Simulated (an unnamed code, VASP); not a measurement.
# CdS in two plane-wave programs

One calculation is typed for both programs; each brings its own data sets and cutoff. How far apart do they land? The cell is taken from a series of VASP runs on this material, whose earlier steps may have relaxed, scaled or displaced it; both programs get it as it stands.

Calculated with the unnamed code; plane waves, with VASP 6.6.1 beside it; band structure at HSE06, spin-orbit coupling.

### Step 1. Set-up

It takes space group Fm-3m (No. 225, cubic). Conventional cell: a = 5.506 Å, b = 5.506 Å, c = 5.506 Å, α = 90.00°, β = 90.00°, γ = 90.00°. Cd has 6 S at 2.75 Å nearest. Nearest to S lie 6 Cd at 2.75 Å. Farther neighbours and most contacts between anions are not listed.

Structure file:

```cif
data_structure
_symmetry_space_group_name_H-M 'P 1'
_symmetry_Int_Tables_number 1
_cell_length_a 3.8937
_cell_length_b 3.8937
_cell_length_c 3.8937
_cell_angle_alpha 60.000
_cell_angle_beta 60.000
_cell_angle_gamma 60.000
_cell_volume 41.74
loop_
_atom_site_label
_atom_site_type_symbol
_atom_site_fract_x
_atom_site_fract_y
_atom_site_fract_z
_atom_site_occupancy
Cd1 Cd 0.00000 0.00000 0.00000 1
S2 S 0.50000 0.50000 0.50000 1
```

### Step 2. VASP: band structure, HSE06, spin-orbit coupling

Levels along a path test the potential and the projectors away from the mesh points.

Lines of VASP's logs that name or quote its potential files are left out.

The run reads the wave functions of an earlier VASP run, which isn't shown here.

File INCAR:

```
SYSTEM = CdS
PREC = Accurate
ENCUT = 350
EDIFF = 1E-06
NELM = 100
ISMEAR = 0
SIGMA = 0.03
LREAL = .FALSE.
ALGO = Normal
LHFCALC = .TRUE.
AEXX = 0.25
GGA = PE
HFSCREEN = 0.2
LASPH = .TRUE.
LNONCOLLINEAR = .TRUE.
MAGMOM = 0 0 0 0 0 0
NBANDS = 30
GGA_COMPAT = .FALSE.
LSORBIT = .TRUE.
PRECFOCK = Fast
LORBIT = 11
LWAVE = .FALSE.
LCHARG = .FALSE.
KPAR = 4
```

File POSCAR:

```
CdS
1.0
    0.0000000000      2.7532440000      2.7532440000
    2.7532440000      0.0000000000      2.7532440000
    2.7532440000      2.7532440000      0.0000000000
Cd S
1 1
Direct
    0.0000000000      0.0000000000      0.0000000000
    0.5000000000      0.5000000000      0.5000000000
```

File KPOINTS:

```
Automatic mesh
0
Gamma
5 5 5
0 0 0
```

File KPOINTS_OPT:

```
Line mode
10
Line-mode
Reciprocal
  0.00000000   0.00000000   0.00000000 GAMMA
  0.50000000   0.00000000   0.50000000 X

  0.50000000   0.00000000   0.50000000 X
  0.50000000   0.25000000   0.75000000 W

  0.50000000   0.25000000   0.75000000 W
  0.37500000   0.37500000   0.75000000 K

  0.37500000   0.37500000   0.75000000 K
  0.00000000   0.00000000   0.00000000 GAMMA

  0.00000000   0.00000000   0.00000000 GAMMA
  0.50000000   0.50000000   0.50000000 L

  0.50000000   0.50000000   0.50000000 L
  0.62500000   0.25000000   0.62500000 U

  0.62500000   0.25000000   0.62500000 U
  0.50000000   0.25000000   0.75000000 W

  0.50000000   0.25000000   0.75000000 W
  0.50000000   0.50000000   0.50000000 L

  0.50000000   0.50000000   0.50000000 L
  0.37500000   0.37500000   0.75000000 K

  0.62500000   0.25000000   0.62500000 U
  0.50000000   0.00000000   0.50000000 X
```

The projector-augmented-wave data sets are Cd and S (PBE family, release 64).

On the command line:

```console
$ mpirun -np 4 vasp_ncl
```

Numbers of over 12 decimals in the logs are rounded to 6 here.

Log:

```text
[banner, memory and clock lines left out]
running    4 mpi-ranks, on    1 nodes
 distrk:  each k-point on    1 cores,    4 groups
 distr:  one band on    1 cores,    1 groups

 POSCAR found type information on POSCAR CdS
 POSCAR found :  2 types and       2 ions
 LDA part: xc-table for (Slater+PW92), standard interpolation
 found WAVECAR, reading the header
 POSCAR, INCAR and KPOINTS ok, starting setup
 FFT: planning ... GRIDC
 FFT: planning ... GRID_SOFT
 FFT: planning ... GRID
 reading WAVECAR
 the WAVECAR file was read successfully
 initial charge from wavefunction
 entering main loop
       N       E                     dE             d eps       ncg     rms          rms(c)
DAV:   1    -0.738521013657E+01   -0.73852E+01   -0.11483E+00   632   0.118E+01    0.330E+00
DAV:   2    -0.737759955760E+01    0.76106E-02   -0.92282E-02   676   0.411E+00    0.165E+00
DAV:   3    -0.736955902792E+01    0.80405E-02   -0.15622E-02   710   0.146E+00    0.994E-01
DAV:   4    -0.736859444951E+01    0.96458E-03   -0.25499E-03   672   0.505E-01    0.638E-01
DAV:   5    -0.736844160382E+01    0.15285E-03   -0.27528E-04   672   0.162E-01    0.392E-01
DAV:   6    -0.736836191262E+01    0.79691E-04   -0.22980E-05   674   0.543E-02    0.226E-01
DAV:   7    -0.736832904269E+01    0.32870E-04   -0.11389E-05   656   0.294E-02    0.124E-01
DAV:   8    -0.736831762276E+01    0.11420E-04   -0.43751E-06   666   0.171E-02    0.680E-02
DAV:   9    -0.736831360363E+01    0.40191E-05   -0.12771E-06   656   0.103E-02    0.383E-02
DAV:  10    -0.736831212013E+01    0.14835E-05   -0.39273E-07   366   0.631E-03    0.223E-02
DAV:  11    -0.736831152031E+01    0.59982E-06   -0.17653E-07   372   0.427E-03
   1 F= -.73683115E+01 E0= -.73683115E+01  d E =-.126302E-12  mag=    -0.0000     0.0000     0.0000
 Start KPOINTS_OPT (optional k-point list driver)
k-point batch [1-10\100]
       N       E                     dE             ncg
DAV:   1     0.471495888165E+03   -0.17823E+04      600
DAV:   2    -0.799483541885E+03   -0.12710E+04      658
DAV:   3    -0.872009688100E+03   -0.72526E+02      714
DAV:   4    -0.873089626029E+03   -0.10799E+01      736
DAV:   5    -0.873098789685E+03   -0.91637E-02      720
DAV:   6    -0.873098903115E+03   -0.11343E-03      722
DAV:   7    -0.873098905163E+03   -0.20486E-05      632
DAV:   8    -0.873098905220E+03   -0.57281E-07      508
[...]
k-point batch [91-100\100]
       N       E                     dE             ncg
DAV:   1     0.375244332473E+03   -0.50242E+04      616
DAV:   2    -0.849423391038E+03   -0.12247E+04      678
DAV:   3    -0.914680583471E+03   -0.65257E+02      712
DAV:   4    -0.915582886736E+03   -0.90230E+00      704
DAV:   5    -0.915590208661E+03   -0.73219E-02      760
DAV:   6    -0.915590289711E+03   -0.81050E-04      716
DAV:   7    -0.915590290964E+03   -0.12527E-05      628
DAV:   8    -0.915590291005E+03   -0.41231E-07      508
```

Parts of OUTCAR (step 2):

```text
ion  position               nearest neighbor table
   1  0.000  0.000  0.000-   2 2.75   2 2.75   2 2.75   2 2.75   2 2.75   2 2.75
   2  0.500  0.500  0.500-   1 2.75   1 2.75   1 2.75   1 2.75   1 2.75   1 2.75

  LATTYP: Found a face centered cubic cell.
 ALAT       =     5.5064880000

 Subroutine GETGRP returns: Found 48 space group operations
 (whereof 48 operations were pure point group operations)

The static configuration has the point symmetry O_h .

 Found     10 irreducible k-points:

   k-points           NKPTS =     10   k-points in BZ     NKDIM =    125   number of bands    NBANDS=     30

   dimension x,y,z NGX =    24 NGY =   24 NGZ =   24
   dimension x,y,z NGXF=    48 NGYF=   48 NGZF=   48

   ENCUT  =  350.0 eV  25.72 Ry    5.07 a.u.   5.94  5.94  5.94*2*pi/ulx,y,z

   NELECT =      18.0000    total number of electrons

 k-points in reciprocal lattice and weights: Automatic mesh
   0.00000000  0.00000000  0.00000000       0.008
   0.20000000  0.00000000  0.00000000       0.064
   0.40000000  0.00000000  0.00000000       0.064
   0.20000000  0.20000000  0.00000000       0.048
   0.40000000  0.20000000  0.00000000       0.192
  -0.40000000  0.20000000  0.00000000       0.192
  -0.20000000  0.20000000  0.00000000       0.096
   0.40000000  0.40000000  0.00000000       0.048
  -0.40000000  0.40000000  0.00000000       0.096
  -0.40000000  0.40000000  0.20000000       0.192

  exchange ACFDT corr.  =         0.00000000  see jH, gK, PRB 81, 115126

 average (electrostatic) potential at core
       1 -31.6994       2 -84.0874

 E-fermi :   2.2554

 k-point     1 :       0.0000    0.0000    0.0000
  band No.  band energies     occupation
    ...
     14       1.2928      1.00000
     15       1.4370      1.00000
     16       1.4370      1.00000
     17       1.4370      1.00000
     18       1.4370      1.00000
     19       3.9431      0.00000
     20       3.9431      0.00000
     21      12.4403      0.00000
     22      12.4403      0.00000
     23      12.4403      0.00000
    ...

 k-point     2 :       0.2000    0.0000    0.0000
  band No.  band energies     occupation
    ...
     14      -0.7576      1.00000
     15       1.5737      1.00000
     16       1.5737      1.00000
     17       1.6463      1.00000
     18       1.6463      1.00000
     19       5.9574      0.00000
     20       5.9574      0.00000
     21      10.4376      0.00000
     22      10.4376      0.00000
     23      11.2455      0.00000
    ...

 k-point     3 :       0.4000    0.0000    0.0000
  band No.  band energies     occupation
    ...
     14      -2.7654      1.00000
     15       1.9932      1.00000
     16       1.9932      1.00000
     17       2.0282      1.00000
     18       2.0282      1.00000
     19       6.6368      0.00000
     20       6.6368      0.00000
     21       9.2811      0.00000
     22       9.2811      0.00000
     23       9.5400      0.00000
    ...

  energy-cutoff  :      350.00
  volume of cell :       41.74
      direct lattice vectors                 reciprocal lattice vectors
     0.000000000  2.753244000  2.753244000    -0.181603955  0.181603955  0.181603955
     2.753244000  0.000000000  2.753244000     0.181603955 -0.181603955  0.181603955
     2.753244000  2.753244000  0.000000000     0.181603955  0.181603955 -0.181603955

 POSITION                                       TOTAL-FORCE (eV/Angst)
 -----------------------------------------------------------------------------------
      0.00000      0.00000      0.00000        -0.000000     -0.000000      0.000000
      2.75324      2.75324      2.75324         0.000000      0.000000     -0.000000
 -----------------------------------------------------------------------------------
    total drift:                               -0.000021      0.000013      0.000005

  FREE ENERGIE OF THE ION-ELECTRON SYSTEM (eV)
  ---------------------------------------------------
  free  energy   TOTEN  =        -7.3683115203 eV

  energy  without entropy=       -7.3683115203  energy(sigma->0) =       -7.36831152

 Spin-Orbit-Coupling matrix elements
 Ion:    1  E_soc:     -0.0490788
 Ion:    2  E_soc:     -0.0019764

 total charge
# of ion       s       p       d       tot
------------------------------------------
    1        0.333   0.232   9.611  10.175
    2        1.327   2.400   0.000   3.727
--------------------------------------------------
tot          1.660   2.632   9.611  13.903

 magnetization (x)
# of ion       s       p       d       tot
------------------------------------------
    1        0.000   0.000  -0.000  -0.000
    2        0.000   0.000   0.000   0.000
--------------------------------------------------
tot          0.000   0.000  -0.000  -0.000

 magnetization (y)
# of ion       s       p       d       tot
------------------------------------------
    1       -0.000   0.000   0.000  -0.000
    2        0.000   0.000   0.000   0.000
--------------------------------------------------
tot         -0.000   0.000   0.000  -0.000

 magnetization (z)
# of ion       s       p       d       tot
------------------------------------------
    1        0.000   0.000  -0.000   0.000
    2        0.000   0.000   0.000   0.000
--------------------------------------------------
tot          0.000   0.000  -0.000   0.000

[... 3 further parts left out ...]
```

The k-mesh is coarse for exact exchange; levels may shift by about 0.1 eV on a finer one.

(Part 1 of 2 ends here.)

[Lines on the potential files, build, host, timing and source positions are cut from VASP's logs without a mark.]

[Logs are printed without paths, hosts, clocks, repeated set-up lines and the standing remarks that a program may print on its own settings, such as how far it seeks lower states.]

[Hosts, paths, dates, database ids (printed as entryN), source tags and the programs' standing remarks are cut or masked in the printed files.]
